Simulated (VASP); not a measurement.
# CrNi3 (Fm-3m) in VASP: notebook

The runs below take CrNi3 through single point, with PBEsol.

Everything below comes from runs of VASP 6.6.1. Logs are shortened: lines on timing, memory, paths and dates and some standing lists are left out, and cuts for length are marked.

## Step 1: The cell of the first run

It takes space group Fm-3m (No. 225, cubic). The conventional cell has a = 5.636 Å, b = 5.636 Å, c = 5.636 Å, α = 90.00°, β = 90.00°, γ = 90.00°. Within 3.2 Å of Cr (site symmetry m-3m) lie 14 Ni at 2.44 to 2.82 Å. Ni (site symmetry -43m) has 4 Cr at 2.44 Å and 10 Ni at 2.44 to 2.82 Å within 3.2 Å. Ni (site symmetry m-3m) has 8 Ni at 2.44 Å and 6 Cr at 2.82 Å within 3.2 Å.

## Step 2: Single point, PBEsol

Input file INCAR:

```
SYSTEM = CrNi3
PREC = Accurate
ENCUT = 520
EDIFF = 1E-7
ISMEAR = -1
SIGMA = 0.1
LREAL = .False.
LASPH = .True.
NELM = 60
ALGO = Normal
ISIF = 2
LWAVE = .False.
LCHARG = .False.
GGA = PS
NBANDS = 29
```

Input file KPOINTS:

```
Automatic mesh
0
Gamma
  7 7 7
  0 0 0
```

Input file POSCAR:

```
CrNi3
1.0
    0.0000000000      2.8181120000      2.8181120000
    2.8181120000      0.0000000000      2.8181120000
    2.8181120000      2.8181120000      0.0000000000
Cr Ni
1 3
Direct
    0.0000000000      0.0000000000      0.0000000000
    0.7500000000      0.7500000000      0.7500000000
    0.2500000000      0.2500000000      0.2500000000
    0.5000000000      0.5000000000      0.5000000000
```

Potentials or basis: VASP PAW PBE potentials, release 64 (Cr_pv, Ni).

Command:

```
> cat potpaw_PBE.64/Cr_pv/POTCAR potpaw_PBE.64/Ni/POTCAR > POTCAR
> mpirun -np 1 vasp_std > vasp.out
```

OUTCAR:

```text
SYSTEM = CrNi3
   PREC = Accurate
   ENCUT = 520
   EDIFF = 1E-7
   ISMEAR = -1
   LREAL = .False.
   LASPH = .True.
   NELM = 60
   ISIF = 2
   GGA = PS

 ion  position               nearest neighbor table
   1  0.000  0.000  0.000-   2 2.44   3 2.44   2 2.44   2 2.44   2 2.44   3 2.44   3 2.44   3 2.44
                             4 2.82   4 2.82   4 2.82   4 2.82   4 2.82   4 2.82
   2  0.750  0.750  0.750-   1 2.44   4 2.44   4 2.44   4 2.44   4 2.44   1 2.44   1 2.44   1 2.44
                             3 2.82   3 2.82   3 2.82   3 2.82   3 2.82   3 2.82
   3  0.250  0.250  0.250-   1 2.44   4 2.44   1 2.44   1 2.44   1 2.44   4 2.44   4 2.44   4 2.44
                             2 2.82   2 2.82   2 2.82   2 2.82   2 2.82   2 2.82
   4  0.500  0.500  0.500-   2 2.44   3 2.44   3 2.44   3 2.44   3 2.44   2 2.44   2 2.44   2 2.44
                             1 2.82   1 2.82   1 2.82   1 2.82   1 2.82   1 2.82

  LATTYP: Found a face centered cubic cell.
 ALAT       =     5.6362240000

  Lattice vectors:

 A1 = (   0.0000000000,   2.8181120000,   2.8181120000)
 A2 = (   2.8181120000,   0.0000000000,   2.8181120000)
 A3 = (   2.8181120000,   2.8181120000,   0.0000000000)

Analysis of symmetry for initial positions (statically):
=====================================================================
 Subroutine PRICEL returns:
 Original cell was already a primitive cell.

 Routine SETGRP: Setting up the symmetry group for a
 face centered cubic supercell.

 Subroutine GETGRP returns: Found 48 space group operations
 (whereof 48 operations were pure point group operations)
 out of a pool of 48 trial point group operations.

The static configuration has the point symmetry O_h .

Analysis of symmetry for dynamics (positions and initial velocities):
=====================================================================
 Subroutine PRICEL returns:
 Original cell was already a primitive cell.

 Routine SETGRP: Setting up the symmetry group for a
 face centered cubic supercell.

 Subroutine GETGRP returns: Found 48 space group operations
 (whereof 48 operations were pure point group operations)
 out of a pool of 48 trial point group operations.

The dynamic configuration has the point symmetry O_h .

 Subroutine INISYM returns: Found 48 space group operations
 (whereof 48 operations are pure point group operations),
 and found     1 'primitive' translations

----------------------------------------------------------------------------------------

                                     Primitive cell

  volume of cell :      44.7615

  direct lattice vectors                    reciprocal lattice vectors
     0.000000000  2.818112000  2.818112000    -0.177423750  0.177423750  0.177423750
     2.818112000  0.000000000  2.818112000     0.177423750 -0.177423750  0.177423750
     2.818112000  2.818112000  0.000000000     0.177423750  0.177423750 -0.177423750

  length of vectors
     3.985412211  3.985412211  3.985412211     0.307306950  0.307306950  0.307306950

  position of ions in fractional coordinates (direct lattice)
     0.000000000  0.000000000  0.000000000
     0.750000000  0.750000000  0.750000000
     0.250000000  0.250000000  0.250000000
     0.500000000  0.500000000  0.500000000

  ion indices of the primitive-cell ions
   primitive index   ion index
                 1           1
                 2           2
                 3           3
                 4           4

----------------------------------------------------------------------------------------

 KPOINTS: Automatic mesh

Automatic generation of k-mesh.
 Grid dimensions read from file:
 generate k-points for:    7    7    7

 Generating k-lattice:

  Cartesian coordinates                     Fractional coordinates (reciprocal lattice)
    -0.025346250  0.025346250  0.025346250     0.142857143  0.000000000  0.000000000
     0.025346250 -0.025346250  0.025346250     0.000000000  0.142857143  0.000000000
     0.025346250  0.025346250 -0.025346250     0.000000000  0.000000000  0.142857143

  Length of vectors
     0.043900993  0.043900993  0.043900993

  Shift w.r.t. Gamma in fractional coordinates (k-lattice)
     0.000000000  0.000000000  0.000000000

 Subroutine IBZKPT returns following result:
 ===========================================

 Found     20 irreducible k-points:

 Following reciprocal coordinates:
            Coordinates               Weight
  0.000000  0.000000  0.000000      1.000000
  0.142857  0.000000  0.000000      8.000000
  0.285714  0.000000  0.000000      8.000000
  0.428571  0.000000  0.000000      8.000000
  0.142857  0.142857  0.000000      6.000000
  0.285714  0.142857  0.000000     24.000000
[... 12 lines left out ...]
 -0.428571  0.428571  0.142857     24.000000
 -0.285714  0.428571  0.142857     24.000000
   k-points           NKPTS =     20   k-points in BZ     NKDIM =     20   number of bands    NBANDS=     29
   number of dos      NEDOS =    301   number of ions     NIONS =      4
   total plane-waves  NPLWV =  27000
   dimension x,y,z NGX =    30 NGY =   30 NGZ =   30
   dimension x,y,z NGXF=    60 NGYF=   60 NGZF=   60
   ions per type =               1   3
   NGX,Y,Z   is equivalent  to a cutoff of  12.51, 12.51, 12.51 a.u.
   NGXF,Y,Z  is equivalent  to a cutoff of  25.03, 25.03, 25.03 a.u.
 SYSTEM =  CrNi3
   PREC   = accura    normal or accurate (medium, high low for compatibility)
   ISTART =      0    job   : 0-new  1-cont  2-samecut
   ICHARG =      2    charge: 1-file 2-atom 10-const
   ISPIN  =      1    spin polarized calculation?
   LNONCOLLINEAR =      F non collinear calculations
   LSORBIT =      F    spin-orbit coupling
   LASPH  =      T    aspherical Exc in radial PAW
   ENCUT  =  520.0 eV  38.22 Ry    6.18 a.u.   7.41  7.41  7.41*2*pi/ulx,y,z
   NELM   =     60;   NELMIN=  2; NELMDL= -5     # of ELM steps
   EDIFF  = 0.1E-06   stopping-criterion for ELM
   LREAL  =      F    real-space projection
   EDIFFG = 0.1E-05   stopping-criterion for IOM
   NSW    =      0    number of steps for IOM
   IBRION =     -1    ionic relax: 0-MD 1-quasi-New 2-CG
   NFREE  =      0    steps in history (QN), initial steepest desc. (CG)
   ISIF   =      2    stress and relaxation
   ISYM   =      2    0-nonsym 1-usesym 2-fastsym
   POTIM  = 0.5000    time-step for ionic-motion
   TEBEG  =    0.0;   TEEND  =   0.0 temperature during run
   PSTRESS=    0.0 pullay stress
   NELECT =      42.0000    total number of electrons
   NUPDOWN=      -1.0000    fix difference up-down
   EMIN   =  10.00;   EMAX   =-10.00  energy-range for DOS
   EFERMI =   0.00;   METHOD = LEGACY
   ISMEAR =    -1;   SIGMA  =   0.10  broadening in eV -4-tet -1-fermi 0-gaus
   EFERMI_NEDOS =   21; number of points for ismear=-14 and -15
   IALGO  =     38    algorithm
   IMIX   =      4    mixing-type and parameters
     AMIX     =   0.40;   BMIX     =  1.00
     AMIX_MAG =   1.60;   BMIX_MAG =  1.00
  volume/ion in A,a.u.               =      11.19        75.52
  Fermi-wavevector in a.u.,A,eV,Ry     =   1.602715  3.028693 34.949230  2.568696
  Thomas-Fermi vector in A             =   2.699492
   LORBIT       =      0    0 simple, 1 ext, 2 COOP (PROOUT), +10 PAW based schemes
   GGA     = PS    functional components
   LHFCALC =     F    Hartree Fock is set to
   AEXX    =    0.0000 exact exchange contribution
   IVDW    =     0    specifies the selected vdW correction
   LEPSILON=     F    determine dielectric tensor
   LRPA    =     F    only Hartree local field effects (RPA)
 non-spin polarized calculation
  energy-cutoff  :      520.00
  volume of cell :       44.76
 maximum number of plane-waves:      1243
 NGX is ok and might be reduce to    30
   NGX = 15   NGY = 15   NGZ = 15

 number of electron      42.0000006 magnetization

 Free energy of the ion-electron system (eV)
  ---------------------------------------------------
  ext. energy  EPLUGINS =         0.00000000
  ---------------------------------------------------
  free energy    TOTEN  =       -28.13553426 eV

  energy without entropy =      -27.92508526  energy(sigma->0) =      -28.03030976

 E-fermi :   9.4873     XC(G=0): -13.4706

 val. band max:        9.4789300018   @ k =  -0.2857   0.2857   0.0000
 cond. band min:       9.5095923323   @ k =  -0.2857   0.4286   0.1429
 fundamental gap:      0.0306623304
 Fermi energy:         9.4872904466

 k-point     1 :       0.0000    0.0000    0.0000
  band No.  band energies     occupation
      1     -33.7049      2.00000
      2     -33.7049      2.00000
      3     -33.7049      2.00000
      4       0.7232      2.00000
      5       5.2760      2.00000
      6       5.2760      2.00000
[... 21 lines left out ...]
     28      17.5616      0.00000
     29      18.3060      0.00000

 k-point     2 :       0.1429    0.0000    0.0000
  band No.  band energies     occupation
      1     -33.7060      2.00000
      2     -33.7050      2.00000
      3     -33.7050      2.00000
      4       1.0395      2.00000
      5       5.3989      2.00000
      6       5.3989      2.00000
[... 21 lines left out ...]
     28      16.8479      0.00000
     29      18.1420      0.00000

 k-point     3 :       0.2857    0.0000    0.0000
  band No.  band energies     occupation
      1     -33.7086      2.00000
      2     -33.7053      2.00000
      3     -33.7053      2.00000
      4       1.9464      2.00000
      5       5.7345      2.00000
      6       5.7345      2.00000
[... 21 lines left out ...]
     28      16.3471      0.00000
     29      17.6932      0.00000

 k-point     4 :       0.4286    0.0000    0.0000
  band No.  band energies     occupation
      1     -33.7106      2.00000
      2     -33.7055      2.00000
      3     -33.7055      2.00000
      4       3.3053      2.00000
      5       4.8682      2.00000
      6       6.1788      2.00000
[... 469 lines left out ...]
     28      16.3477      0.00000
     29      18.1602      0.00000

 k-point    19 :      -0.4286    0.4286    0.1429
  band No.  band energies     occupation
      1     -33.7102      2.00000
      2     -33.7071      2.00000
      3     -33.7062      2.00000
      4       4.1987      2.00000
      5       4.9737      2.00000
      6       5.0776      2.00000
[... 21 lines left out ...]
     28      16.3469      0.00000
     29      17.7903      0.00000

 k-point    20 :      -0.2857    0.4286    0.1429
  band No.  band energies     occupation
      1     -33.7091      2.00000
      2     -33.7084      2.00000
      3     -33.7062      2.00000
      4       4.5664      2.00000
      5       5.0203      2.00000
      6       5.0902      2.00000
[... 21 lines left out ...]
     28      16.3477      0.00000
     29      18.1116      0.00000

------------------------ aborting loop because EDIFF is reached ----------------------------------------

  FORCE on cell =-STRESS in cart. coord.  units (eV):
  Direction    XX          YY          ZZ          XY          YZ          ZX
  --------------------------------------------------------------------------------------
  -------------------------------------------------------------------------------------
  Total       -3.2905009     -3.2905009     -3.2905009      0.0000000     -0.0000000     -0.0000000
  in kB     -117.7789973   -117.7789973   -117.7789973      0.0000000     -0.0000000     -0.0000000
  external PRESSURE =    -117.7789973 kB  Pullay stress =       0.0000000 kB

 VOLUME and BASIS-vectors are now :
 -----------------------------------------------------------------------------
  energy-cutoff  :      520.00
  volume of cell :       44.76
      direct lattice vectors                 reciprocal lattice vectors
     0.000000000  2.818112000  2.818112000    -0.177423750  0.177423750  0.177423750
     2.818112000  0.000000000  2.818112000     0.177423750 -0.177423750  0.177423750
     2.818112000  2.818112000  0.000000000     0.177423750  0.177423750 -0.177423750

 POSITION                                       TOTAL-FORCE (eV/Angst)
 -----------------------------------------------------------------------------------
      0.00000      0.00000      0.00000         0.000000      0.000000      0.000000
      4.22717      4.22717      4.22717        -0.000000     -0.000000     -0.000000
      1.40906      1.40906      1.40906         0.000000      0.000000      0.000000
      2.81811      2.81811      2.81811         0.000000      0.000000      0.000000
 -----------------------------------------------------------------------------------
    total drift:                                0.000000     -0.000000      0.000000

  FREE ENERGIE OF THE ION-ELECTRON SYSTEM (eV)
  ---------------------------------------------------
  free  energy   TOTEN  =       -28.1355342590 eV

  energy  without entropy=      -27.9250852579  energy(sigma->0) =      -28.03030976
```

Wall time 1.9 min (1 thread of AMD EPYC 7R13 (Zen 3), shared host); peak memory 0.14 GiB.

What came out:

```yaml
Free_energy: -28.1355 eV
Pressure: -11.8 GPa
Band_gap_on_the_k_mesh: zero (band 21 reaches 10.01 eV, above the bottom of band 22 at 9.43 eV)
```

Caveat: the PAW data sets were made with another functional, which shifts forces and pressure a little; the run has no spin polarisation.

## Step 3: Single point, PBEsol, collinear spin, ferromagnetic start

Input file INCAR:

```
SYSTEM = CrNi3
PREC = Accurate
ENCUT = 520
EDIFF = 1E-7
ISMEAR = -1
SIGMA = 0.1
LREAL = .FALSE.
LASPH = .TRUE.
NELM = 150
ALGO = Normal
ISIF = 2
LWAVE = .FALSE.
LCHARG = .FALSE.
ISPIN = 2
MAGMOM = 3 1.5 1.5 1.5
LORBIT = 11
LMAXMIX = 4
GGA = PS
NBANDS = 33
```

Input file KPOINTS:

```
Automatic mesh
0
G
  7 7 7
  0 0 0
```

POSCAR is that of step 2.

Potentials or basis: VASP PAW PBE potentials, release 64 (Cr_pv, Ni).

Command:

```
> cat potpaw_PBE.64/Cr_pv/POTCAR potpaw_PBE.64/Ni/POTCAR > POTCAR
> mpirun -np 1 vasp_std > vasp.out
```

Run time: 4.3 min. Hardware: 1 thread of AMD EPYC 7R13 (Zen 3), shared host; peak memory 0.18 GiB.

It converged, with:

```yaml
Free_energy: -28.2052 eV
Pressure: -8.2 GPa
Band_gap_on_the_k_mesh: zero (filled and empty bands overlap)
Net_moment: 1.97 μB per cell
Site_moments: Cr +1.71; Ni +0.23, -0.27 μB
Valence_electrons_inside_the_program's_atomic_spheres: Cr 10.79; Ni 9.39, 9.36
```

Levels at points of the mesh, in eV from the Fermi level:
Spin up:
```csv
k point,band 18,band 19,band 20,band 21,band 22,band 23,band 24,band 25,band 26,band 27
"(0.00, 0.00, 0.00)",-0.75,-0.75,0.26,0.26,0.35,0.35,0.35,5.96,8.02,8.02
```
Spin down:
```csv
k point,band 16,band 17,band 18,band 19,band 20,band 21,band 22,band 23,band 24,band 25
"(0.00, 0.00, 0.00)",-0.77,-0.77,-0.56,-0.56,0.92,0.92,0.92,1.66,1.66,8.13
```

Caveat: the PAW data sets were made with another functional, which shifts forces and pressure a little.
